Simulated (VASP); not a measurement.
# Cs2MnF5 (a cell with a defect) in VASP: notebook, part 2 of 2

VASP 6.6.1. The steps go on from the part before.

**3. Electric field gradients, PBEsol+U, collinear spin, ferromagnetic start**

INCAR reads:

```
PREC     = Accurate       # precision mode
ENCUT    = 520            # plane-wave cutoff, eV
EDIFF    = 1E-8           # SCF threshold, eV
ISMEAR   = 0              # smearing method
SIGMA    = 0.01           # smearing width, eV
LREAL    = Auto         
LASPH    = T              # aspherical terms in the spheres
NELM     = 150            # most SCF steps
ALGO     = Normal         # electronic algorithm
ISIF     = 2              # what is computed and relaxed
LWAVE    = F              # write WAVECAR
LCHARG   = F              # write CHGCAR
ISPIN    = 2              # spin polarisation
MAGMOM   = 0 0 0 0 0 0 0 0 0 0 0 0 4 4 4 4 4 5 0 0 0 0 0 0 0 0 0 0 0 0 0 0 0 0 0 0 0 0 0 0 0 0 0 0 0 0 0 0 # initial moments
LORBIT   = 11             # projections on sites
NUPDOWN  = 25.0           # fixed moment
LMAXMIX  = 4              # l up to which the mixer works
LDAU     = T              # DFT+U
LDAUTYPE = 2            
LDAUL    = -1 2 -1        # shell
LDAUU    = 0 3 0          # U, eV
LDAUJ    = 0 0 0        
LDAUPRINT= 1            
GGA      = PS             # functional
LEFG     = T            
NELECT   = 397.0        
NBANDS   = 232            # bands
NCORE    = 4
```

KPOINTS reads:

```
regular mesh
0
Gamma
  1 1 1
```

POSCAR reads:

```
Cs2MnF5
1.0
    6.3286250200      6.3286250200      0.0000000000
   -6.3286250200      6.3286250200      0.0000000000
    0.0000000000      0.0000000000     12.8066184600
Cs Mn F
12 6 30
Direct
    0.2490830000      0.2493530000      0.1666490000
    0.7510340000      0.7506850000      0.1666350000
    0.2493090000      0.7509420000      0.1666320000
    0.7508130000      0.2489360000      0.1666600000
    0.2547490000      0.2543500000      0.5079810000
    0.7453600000      0.7451890000      0.5079040000
    0.2545480000      0.7451370000      0.5080090000
    0.7454630000      0.2544670000      0.5078680000
    0.2546410000      0.2542470000      0.8254690000
    0.7453020000      0.7452740000      0.8254160000
    0.2544190000      0.7451060000      0.8255260000
    0.7454880000      0.2543300000      0.8253530000
    0.0002260000     -0.0000970000     -0.0011790000
    0.5001950000      0.4999280000      0.0005680000
    0.0000160000     -0.0001510000      0.3346190000
    0.5000620000      0.4999240000      0.3328080000
    0.0000250000     -0.0002250000      0.6666930000
    0.5000820000      0.4998510000      0.6667510000
    0.2912150000      0.5001480000      0.0020120000
    0.7914780000     -0.0001690000      0.0007110000
    0.0004250000      0.7911680000      0.0007350000
    0.5001700000      0.2909680000      0.0021660000
    0.0003520000      0.2086210000      0.0006950000
    0.5002800000      0.7088840000      0.0019750000
    0.0001520000     -0.0000480000      0.1667310000
    0.4999010000      0.4998140000      0.1667010000
    0.2089700000     -0.0000760000      0.0007390000
    0.7091340000      0.5000970000      0.0021690000
    0.2910620000      0.5000500000      0.3312050000
    0.7912580000     -0.0001350000      0.3325700000
   -0.0000640000      0.7910960000      0.3325820000
    0.5001670000      0.2909690000      0.3312400000
   -0.0000680000      0.2086010000      0.3326920000
    0.5003430000      0.7088630000      0.3313030000
   -0.0002150000     -0.0003950000      0.4998240000
    0.4997620000      0.4997510000      0.4967520000
    0.2087520000     -0.0001410000      0.3327840000
    0.7090790000      0.4999020000      0.3313180000
    0.2662510000      0.4996430000      0.6668510000
    0.7915850000     -0.0001730000      0.6667360000
    0.0001440000      0.7913420000      0.6666140000
    0.5001200000      0.2659730000      0.6666220000
    0.0000710000      0.2081850000      0.6665470000
    0.4999160000      0.7336480000      0.6667510000
   -0.0000680000     -0.0002380000      0.8334260000
    0.5001450000      0.4994630000      0.8365640000
    0.2084350000     -0.0001570000      0.6665870000
    0.7338890000      0.4998070000      0.6665760000
```

Potentials or basis: VASP PAW PBE potentials, release 64 (Cs_sv, Mn_pv, F).

On the command line:

```sh
cat potpaw_PBE.64/Cs_sv/POTCAR potpaw_PBE.64/Mn_pv/POTCAR potpaw_PBE.64/F/POTCAR > POTCAR
mpirun -np 4 vasp_std > vasp.out
```

OUTCAR:

```text
PREC = Accurate
   ENCUT = 520
   EDIFF = 1E-8
   ISMEAR = 0
   LREAL = Auto
   LASPH = T
   NELM = 150
   ISIF = 2
   ISPIN = 2
   LORBIT = 11
   NUPDOWN = 25.0
   GGA = PS
   NELECT = 397.0

 ion  position               nearest neighbor table
   1  0.249  0.249  0.167-
   2  0.751  0.751  0.167-
   3  0.249  0.751  0.167-
   4  0.751  0.249  0.167-
   5  0.255  0.254  0.508-
   6  0.745  0.745  0.508-
   7  0.255  0.745  0.508-
   8  0.745  0.254  0.508-
   9  0.255  0.254  0.825-
  10  0.745  0.745  0.825-
  11  0.254  0.745  0.826-
  12  0.745  0.254  0.825-
  13  0.000  1.000  0.999-  23 1.87  21 1.87  27 1.87  20 1.87  45 2.12  25 2.15
  14  0.500  0.500  0.001-  28 1.87  24 1.87  22 1.87  19 1.87  46 2.10  26 2.13
  15  0.000  1.000  0.335-  37 1.87  33 1.87  31 1.87  30 1.87  35 2.12  25 2.15
  16  0.500  0.500  0.333-  34 1.87  32 1.87  29 1.87  38 1.87  36 2.10  26 2.13
  17  0.000  1.000  0.667-  47 1.87  43 1.87  41 1.87  40 1.87  45 2.14  35 2.14
[... 17 lines left out ...]
  35  1.000  1.000  0.500-  15 2.12  17 2.14
  36  0.500  0.500  0.497-  16 2.10  18 2.18
  37  0.209  1.000  0.333-  15 1.87
  38  0.709  0.500  0.331-  16 1.87
  39  0.266  0.500  0.667-  18 2.09
  40  0.792  1.000  0.667-  17 1.87
  41  0.000  0.791  0.667-  17 1.87
  42  0.500  0.266  0.667-  18 2.09
  43  0.000  0.208  0.667-  17 1.87
  44  0.500  0.734  0.667-  18 2.09
  45  1.000  1.000  0.833-  13 2.12  17 2.14
  46  0.500  0.499  0.837-  14 2.10  18 2.17
  47  0.208  1.000  0.667-  17 1.87
  48  0.734  0.500  0.667-  18 2.09

  LATTYP: Found a simple tetragonal cell.
 ALAT       =     8.9500273345
 C/A-ratio  =     1.4309027203

  Lattice vectors:

[... 928 lines left out ...]
      0.00108      9.43313      6.50453        -0.000195      0.015971     -0.003642
[... 40 lines left out ...]
     -5.00852      7.64674      8.53673         0.107586      0.107676      0.002428
      1.48142      7.80760      8.53658        -0.041301     -0.038183      0.001178
 -----------------------------------------------------------------------------------
    total drift:                               -0.009791      0.006705      0.002635

  FREE ENERGIE OF THE ION-ELECTRON SYSTEM (eV)
  ---------------------------------------------------
  free  energy   TOTEN  =      -248.2003591044 eV

  energy  without entropy=     -248.2003591044  energy(sigma->0) =     -248.20035910

 Electric field gradients (V/A^2)
---------------------------------------------------------------------
 ion       V_xx      V_yy      V_zz      V_xy      V_xz      V_yz
---------------------------------------------------------------------
   1     111.045   -67.873   -43.172    -0.107     0.131    -0.298
   2     111.018   -67.311   -43.707     0.090     0.030    -0.325
   3     -67.611   111.047   -43.436     0.152    -0.216     0.030
   4     -67.584   110.971   -43.387    -0.058    -0.240    -0.073
   5      90.285   -56.465   -33.820    -0.073     0.017   -13.046
   6      90.262   -56.298   -33.964     0.045    -0.174    12.828
[... 40 lines left out ...]
  47      19.742    19.896   -39.638    70.609    -0.084    -0.083
  48       6.261     6.139   -12.400    27.677    -0.039    -0.037
---------------------------------------------------------------------

 Electric field gradients after diagonalization (V/A^2)
 (convention: |V_zz| > |V_xx| > |V_yy|)
----------------------------------------------------------------------
 ion       V_xx      V_yy      V_zz     asymmetry (V_yy - V_xx)/ V_zz
----------------------------------------------------------------------
   1     -67.876   -43.168   111.045       0.223
   2     -67.316   -43.703   111.018       0.213
   3     -67.613   -43.434   111.048       0.218
   4     -67.587   -43.385   110.971       0.218
   5     -62.417   -27.869    90.285       0.383
   6     -62.139   -28.123    90.262       0.377
[... 40 lines left out ...]
  47     -50.790   -39.638    90.428       0.123
  48     -21.477   -12.400    33.877       0.268
----------------------------------------------------------------------

           NMR quadrupolar parameters

 Cq : quadrupolar parameter    Cq=e*Q*V_zz/h
 eta: asymmetry parameters     (V_yy - V_xx)/ V_zz
 Q  : nuclear electric quadrupole moment in mb (millibarn)
----------------------------------------------------------------------
 ion       Cq(MHz)       eta       Q (mb)
----------------------------------------------------------------------
   1       0.269       0.223       1.000
   2       0.268       0.213       1.000
   3       0.269       0.218       1.000
   4       0.268       0.218       1.000
   5       0.218       0.383       1.000
   6       0.218       0.377       1.000
[... 40 lines left out ...]
  47       0.219       0.123       1.000
  48       0.082       0.268       1.000
----------------------------------------------------------------------

 total charge

# of ion       s       p       d       tot
------------------------------------------
    1        1.842   4.714   0.027   6.583
    2        1.842   4.714   0.027   6.583
    3        1.842   4.714   0.027   6.583
    4        1.842   4.714   0.027   6.583
    5        1.843   4.711   0.030   6.584
    6        1.843   4.711   0.030   6.584
[... 40 lines left out ...]
   47        1.736   4.342   0.000   6.078
   48        1.732   4.334   0.000   6.066
--------------------------------------------------
tot         75.745 224.623  29.359 329.727

 magnetization (x)

# of ion       s       p       d       tot
------------------------------------------
    1        0.000  -0.000   0.000   0.000
    2        0.000  -0.000   0.000   0.000
    3        0.000  -0.000   0.000   0.000
    4        0.000  -0.000   0.000   0.000
    5        0.000   0.000   0.000   0.000
    6        0.000   0.000   0.000   0.000
[... 40 lines left out ...]
   47        0.001   0.005   0.000   0.006
   48        0.002   0.021   0.000   0.024
--------------------------------------------------
tot          0.216   0.794  23.196  24.206
```

OSZICAR:

```text
N       E                     dE             d eps       ncg     rms          rms(c)
DAV:   1     0.411874350211E+04    0.41187E+04   -0.20711E+05  1000   0.163E+03
DAV:   2     0.192894962425E+03   -0.39258E+04   -0.37879E+04  1096   0.397E+02
[... 17 lines left out ...]
DAV:  20    -0.248200360225E+03    0.27256E-05   -0.43749E-06  1200   0.105E-02    0.453E-03
DAV:  21    -0.248200359498E+03    0.72675E-06   -0.37567E-06  1112   0.678E-03    0.287E-03
DAV:  22    -0.248200359314E+03    0.18444E-06   -0.18891E-06  1000   0.366E-03    0.182E-03
DAV:  23    -0.248200359135E+03    0.17857E-06   -0.29703E-07  1048   0.205E-03    0.127E-03
DAV:  24    -0.248200359107E+03    0.28755E-07   -0.18775E-07   992   0.129E-03    0.882E-04
DAV:  25    -0.248200359104E+03    0.22192E-08   -0.72756E-08   952   0.749E-04
   1 F= -.24820036E+03 E0= -.24820036E+03  d E =-.146812E-18  mag=    25.0000
```

It took 4.1 min on 4 MPI ranks of Intel Xeon Platinum 8488C (Sapphire Rapids), shared host; peak memory 0.48 GiB.

What came out:

- Free energy: -248.2004 eV
- Largest force: 0.152 eV/Å
- Net moment: 25.00 μB per cell
- Site moments: Cs +0.00; Mn +3.78, +3.77, +3.80, +4.61 (each value once); F +0.01, +0.08, +0.09, +0.07, +0.02 (each value once) μB
- Largest electric field gradient by atom: Cs +111.0, +90.3, +90.4, +90.2 (each value once); Mn -41.1, -48.7, -41.6, -48.9, -33.3, +32.8; F +93.0, +93.6, +93.7, +93.1, +64.7, +65.4, +68.0, +63.6, +33.9, +90.4 (each value once) V/Å²
- Valence electrons inside the program's atomic spheres: Cs 6.58; Mn 11.43, 11.44, 11.31 (each value once); F 6.08, 6.07 (each value once)

Forces in eV/Å, atoms in the order of the input:
```
Cs   0.001 -0.004  0.003
Cs   0.001  0.004  0.002
Cs  -0.001  0.001  0.003
Cs   0.004  0.000  0.002
Cs  -0.001 -0.014 -0.005
Cs   0.000  0.016 -0.004
Cs  -0.013 -0.001 -0.005
Cs   0.015 -0.001 -0.004
Cs   0.000 -0.011  0.002
Cs   0.001  0.016  0.002
Cs  -0.012  0.001  0.001
Cs   0.013  0.001  0.004
Mn   0.004 -0.002 -0.009
Mn  -0.006 -0.003 -0.004
Mn  -0.003 -0.005  0.005
Mn   0.006  0.004  0.002
Mn  -0.002 -0.002 -0.010
Mn   0.002 -0.007 -0.007
F   -0.073 -0.079  0.001
F   -0.076 -0.075 -0.002
F    0.073 -0.082 -0.001
F    0.077 -0.076  0.001
F   -0.083  0.073 -0.002
F   -0.078  0.075  0.001
F   -0.001 -0.001 -0.006
F   -0.001  0.005 -0.004
F    0.076  0.079 -0.003
F    0.082  0.074  0.000
F   -0.073 -0.075  0.000
F   -0.077 -0.078  0.002
F    0.080 -0.075  0.002
F    0.075 -0.079 -0.001
F   -0.075  0.079  0.003
F   -0.081  0.072 -0.002
F   -0.002  0.004 -0.015
F    0.001  0.005 -0.002
F    0.077  0.079  0.000
F    0.076  0.072 -0.001
F    0.037  0.041  0.000
F   -0.106 -0.105  0.000
F    0.104 -0.109  0.003
F   -0.039  0.040  0.001
F   -0.108  0.104  0.003
F    0.041 -0.039  0.001
F    0.000  0.004  0.029
F   -0.004  0.006  0.010
F    0.108  0.108  0.002
F   -0.041 -0.038  0.001
```

Electric field gradients, principal values (V/Å²):
| atom | least | middle | greatest (by size) |
| --- | --- | --- | --- |
| 1 Cs | -43.168 | -67.876 | 111.045 |
| 2 Cs | -43.703 | -67.316 | 111.018 |
| 3 Cs | -43.434 | -67.613 | 111.048 |
| 4 Cs | -43.385 | -67.587 | 110.971 |
| 5 Cs | -27.869 | -62.417 | 90.285 |
| 6 Cs | -28.123 | -62.139 | 90.262 |
| 7 Cs | -28.073 | -62.238 | 90.311 |
| 8 Cs | -27.942 | -62.339 | 90.281 |
| 9 Cs | -27.695 | -62.657 | 90.353 |
| 10 Cs | -28.238 | -61.933 | 90.171 |
| 11 Cs | -28.100 | -62.101 | 90.201 |
| 12 Cs | -27.832 | -62.515 | 90.347 |
| 13 Mn | 20.560 | 20.579 | -41.139 |
| 14 Mn | 24.304 | 24.356 | -48.660 |
| 15 Mn | 20.773 | 20.784 | -41.558 |
| 16 Mn | 24.412 | 24.469 | -48.881 |
| 17 Mn | 16.638 | 16.691 | -33.329 |
| 18 Mn | -16.350 | -16.411 | 32.761 |
| 19 F | -41.090 | -51.944 | 93.034 |
| 20 F | -41.007 | -52.604 | 93.611 |
| 21 F | -40.945 | -52.707 | 93.652 |
| 22 F | -41.146 | -51.865 | 93.012 |
| 23 F | -40.936 | -52.694 | 93.631 |
| 24 F | -40.945 | -52.118 | 93.063 |
| 25 F | -32.361 | -32.374 | 64.735 |
| 26 F | -32.674 | -32.681 | 65.355 |
| 27 F | -40.865 | -52.789 | 93.654 |
| 28 F | -40.998 | -52.033 | 93.031 |
| 29 F | -41.111 | -51.863 | 92.975 |
| 30 F | -40.935 | -52.696 | 93.631 |
| 31 F | -40.948 | -52.653 | 93.601 |
| 32 F | -41.105 | -51.950 | 93.055 |
| 33 F | -40.926 | -52.674 | 93.600 |
| 34 F | -41.019 | -52.051 | 93.070 |
| 35 F | -34.014 | -34.035 | 68.048 |
| 36 F | -31.804 | -31.822 | 63.626 |
| 37 F | -40.946 | -52.634 | 93.580 |
| 38 F | -40.944 | -52.094 | 93.038 |
| 39 F | -12.409 | -21.465 | 33.874 |
| 40 F | -39.737 | -50.669 | 90.405 |
| 41 F | -39.713 | -50.689 | 90.401 |
| 42 F | -12.407 | -21.457 | 33.865 |
| 43 F | -39.665 | -50.771 | 90.436 |
| 44 F | -12.391 | -21.483 | 33.874 |
| 45 F | -34.006 | -34.039 | 68.045 |
| 46 F | -31.815 | -31.818 | 63.632 |
| 47 F | -39.638 | -50.790 | 90.428 |
| 48 F | -12.400 | -21.477 | 33.877 |

Eigenvalues of the final occupation matrices:
```
     site  spin  trace               eigenvalues
site 13 d     1   4.28  0.40 0.96 0.96 0.97 0.99
site 13 d     2   0.55  0.05 0.05 0.07 0.13 0.25
site 14 d     1   4.28  0.39 0.96 0.96 0.97 1.00
site 14 d     2   0.56  0.05 0.05 0.07 0.13 0.25
site 15 d     1   4.28  0.40 0.96 0.96 0.97 0.99
site 15 d     2   0.55  0.05 0.05 0.07 0.13 0.25
site 16 d     1   4.28  0.39 0.96 0.96 0.97 1.00
site 16 d     2   0.56  0.05 0.05 0.07 0.13 0.25
site 17 d     1   4.30  0.42 0.96 0.96 0.97 0.99
site 17 d     2   0.55  0.05 0.05 0.07 0.12 0.25
site 18 d     1   4.77  0.94 0.94 0.94 0.97 0.98
site 18 d     2   0.20  0.02 0.02 0.02 0.06 0.09
```

Caveat: the k points lie up to 0.70 Å⁻¹ apart; the cell carries a net charge on a neutralising background, which shifts energy and pressure; the cell is charged against a uniform background, so pressure and absolute levels hang on convention; without QUAD_EFG the Cq values of the log hold for a quadrupole moment of 1 mb, not for the nuclei; the PAW data sets were made with another functional, which shifts forces and pressure a little; spin-orbit coupling is left out, which moves the levels of the heavy elements; the total moment is fixed, so each spin has its own Fermi level; only a ferromagnetic start was run, and an antiferromagnetic order may lie lower in energy.
